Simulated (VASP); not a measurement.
# K2TiF6: how numerical settings change the zone-centre modes, part 3 of 3

How far do the zone-centre frequencies of K2TiF6 depend on the numerical settings? The starting structure is a measured crystal structure from the Crystallography Open Database.

VASP 6.6.1.

Results so far: reference A1g (3) 614.9 cm⁻¹; a 3×3×3 mesh A1g (3) 614.9 cm⁻¹.

### Step 4. Modes with a cutoff of 400 eV

Level of this step: LDA; plane waves and PAW (Ti_sv, K_sv, F) (VASP).

Against step 2 the input has ENCUT = 400.

The input, INCAR:

```
SYSTEM = K2TiF6
PREC = Accurate
ENCUT = 400
EDIFF = 1E-08
NELM = 100
ISMEAR = 0
SIGMA = 0.03
LREAL = .FALSE.
ALGO = Normal
GGA = CA
NBANDS = 45
LASPH = .TRUE.
LORBIT = 11
LWAVE = .FALSE.
LCHARG = .FALSE.
KPAR = 16
IBRION = 6
NFREE = 2
POTIM = 0.015
NSW = 1
ISIF = 2
```

The input, POSCAR:

```
K2TiF6
1.0
    5.5506589853      0.0000000000      0.0000000000
   -2.7753294927      4.8070116890      0.0000000000
    0.0000000000      0.0000000000      4.4387935366
Ti K F
1 2 6
Direct
    0.0000000000      0.0000000000      0.0000000000
    0.6666666667      0.3333333333      0.2951025822
    0.3333333333      0.6666666667      0.7048974178
    0.8389698239      0.6779396479      0.7675429836
    0.3220603521      0.1610301761      0.7675429836
    0.8389698239      0.1610301761      0.7675429836
    0.6779396479      0.8389698239      0.2324570164
    0.1610301761      0.3220603521      0.2324570164
    0.1610301761      0.8389698239      0.2324570164
```

The input, KPOINTS:

```
Automatic mesh
0
Gamma
6 6 6
0 0 0
```

The projector-augmented-wave data sets are Ti_sv, K_sv and F (LDA family, release 64).

The run is started by

```bash
> mpirun -np 16 vasp_std
```

Output:

```text
[banner, memory and clock lines left out]
running   16 mpi-ranks, on    1 nodes
[...]
[... a notice as in an earlier step ...]

 LDA part: xc-table for (Slater(with rela. corr.)+CA(PZ))
 , standard interpolation
 POSCAR, INCAR and KPOINTS ok, starting setup
[...]
entering main loop
       N       E                     dE             d eps       ncg     rms          rms(c)
DAV:   1     0.715318270739E+03    0.71532E+03   -0.33669E+04  3060   0.138E+03
DAV:   2     0.388098474083E+01   -0.71144E+03   -0.69092E+03  3710   0.448E+02
DAV:   3    -0.603109479768E+02   -0.64192E+02   -0.63950E+02  3626   0.142E+02
DAV:   4    -0.636680035365E+02   -0.33571E+01   -0.33500E+01  4944   0.280E+01
[...]
DAV:  15    -0.547056631785E+02   -0.14843E-06   -0.35502E-06  4155   0.114E-02    0.430E-03
DAV:  16    -0.547056629132E+02    0.26531E-06   -0.52572E-07  4200   0.789E-03    0.626E-04
DAV:  17    -0.547056629225E+02   -0.93360E-08   -0.57953E-08  3891   0.126E-03
   1 F= -.54705663E+02 E0= -.54705663E+02  d E =-.425120E-17
[... from here on, the cycles between the ionic steps are left out ...]
   2 F= -.54701965E+02 E0= -.54701965E+02  d E =-.896570E-16
   3 F= -.54701965E+02 E0= -.54701965E+02  d E =-.890693E-16
   4 F= -.54702706E+02 E0= -.54702706E+02  d E =-.417729E-16
   5 F= -.54702706E+02 E0= -.54702706E+02  d E =-.418012E-16
   6 F= -.54705378E+02 E0= -.54705378E+02  d E =-.520057E-17
   7 F= -.54705378E+02 E0= -.54705378E+02  d E =-.511839E-17
   8 F= -.54705490E+02 E0= -.54705490E+02  d E =-.887378E-19
   9 F= -.54705409E+02 E0= -.54705409E+02  d E =-.154161E-15
  10 F= -.54705327E+02 E0= -.54705327E+02  d E =-.511739E-17
  11 F= -.54705327E+02 E0= -.54705327E+02  d E =-.509049E-17
  12 F= -.54704300E+02 E0= -.54704300E+02  d E =-.302772E-17
  13 F= -.54704274E+02 E0= -.54704274E+02  d E =-.169532E-16
  14 F= -.54704686E+02 E0= -.54704686E+02  d E =-.301359E-16
  15 F= -.54704879E+02 E0= -.54704879E+02  d E =-.137548E-17
 Finite differences progress:
  Degree of freedom:   7/  7
  Displacement:        2/  2
  Total:              14/ 14
```

Elapsed: 1.7 min, on 16 MPI ranks of Intel Xeon 6975P-C (Granite Rapids), shared host; peak memory 11 GiB; 27 min of CPU time.

From OUTCAR (step 4):

```text
  Total       -6.6694361     -6.7716538     -6.7809011      0.0000000     -0.1404147      0.0000000
  in kB      -90.2225351    -91.6053128    -91.7304071      0.0000000     -1.8994967      0.0000000
  external PRESSURE =     -91.1860850 kB  Pullay stress =       0.0000000 kB

 POSITION                                       TOTAL-FORCE (eV/Angst)
 -----------------------------------------------------------------------------------
      0.00000      0.00000      0.00000         0.000000     -0.076533     -0.061633
      2.77533      1.60234      1.30990         0.000000     -0.000966     -0.001009
     -0.00000      3.20467      3.12889         0.000000     -0.000147     -0.003771
      2.77533      3.25886      3.39196        -0.000000      0.103586      0.110711
      1.34074      0.77407      3.40696        -0.006130     -0.002090      0.000610
      4.20992      0.77407      3.40696         0.006130     -0.002090      0.000610
      1.43459      4.03294      1.03183         0.015144     -0.003114     -0.019260
      0.00000      1.54815      1.03183         0.000000     -0.015532     -0.006996
     -1.43459      4.03294      1.03183        -0.015144     -0.003114     -0.019260
 -----------------------------------------------------------------------------------
    total drift:                               -0.000000     -0.000003     -0.001459

  FREE ENERGIE OF THE ION-ELECTRON SYSTEM (eV)
  ---------------------------------------------------
  free  energy   TOTEN  =       -54.7048785575 eV

  energy  without entropy=      -54.7048785575  energy(sigma->0) =      -54.70487856

[... 1 part as in an earlier step ...]

[... 2 further parts left out ...]
[key lines of the parts left out:]
E-fermi :  -1.9014
```

With a cutoff of 400 eV the modes are at the top A1g (3) 614.0, Eu (4) 594.4 cm⁻¹, at the bottom Eg (1) 92.5, A2g 69.9 cm⁻¹, with 12 more of the listed ones between; the largest shift is +6.7 cm⁻¹, in A2g, from the reference.

### Step 5. All runs side by side

```
               run  A1g (3)  Eu (4)  A2u (3)  Eg (4)  A2u (1)  A1g (1)  Eg (1)   A2g  core minutes
         reference    614.9   594.9    579.2   482.4    127.7    123.6    91.8  63.2          61.9
      a 3×3×3 mesh    614.9   594.9    579.2   482.5    127.8    123.5    92.2  63.2          7.73
a cutoff of 400 eV    614.0   594.4    579.7   480.9    126.4    123.2    92.5  69.9          27.7
```

Modes are in cm⁻¹, degenerate ones as one, matched between runs by symmetry and order. A number in brackets counts the listed modes of one symmetry from the lowest. The symmetry labels come from an automatic analysis and can be wrong where levels nearly coincide. Between the highest four and the lowest four, 8 more are left out. Core minutes are wall time times ranks of the run shown, on a shared host.

### Step 6. Results

| Property | Result |
| --- | --- |
| A1g (3), reference | 614.9 cm⁻¹ |
| A2g, reference | 63.2 cm⁻¹ |
| A1g (3), a 3×3×3 mesh | 614.9 cm⁻¹ |
| A2g, a 3×3×3 mesh | 63.2 cm⁻¹ |
| A1g (3), a cutoff of 400 eV | 614.0 cm⁻¹ |
| A2g, a cutoff of 400 eV | 69.9 cm⁻¹ |

The largest change comes with a cutoff of 400 eV: +6.7 cm⁻¹ in A2g. No finer setting was run, so this doesn't show that the reference is converged. The frequencies are harmonic, and the splitting of polar modes by their long-range field is left out. Further runs on this material are not shown.

[Lines on the potential files, build, host, timing and source positions are cut from VASP's logs without a mark.]

[Logs are printed without paths, hosts, clocks, repeated set-up lines and the standing remarks that a program may print on its own settings, such as how far it seeks lower states.]

[Hosts, paths, dates, database ids (printed as entryN), source tags and the programs' standing remarks are cut or masked in the printed files.]
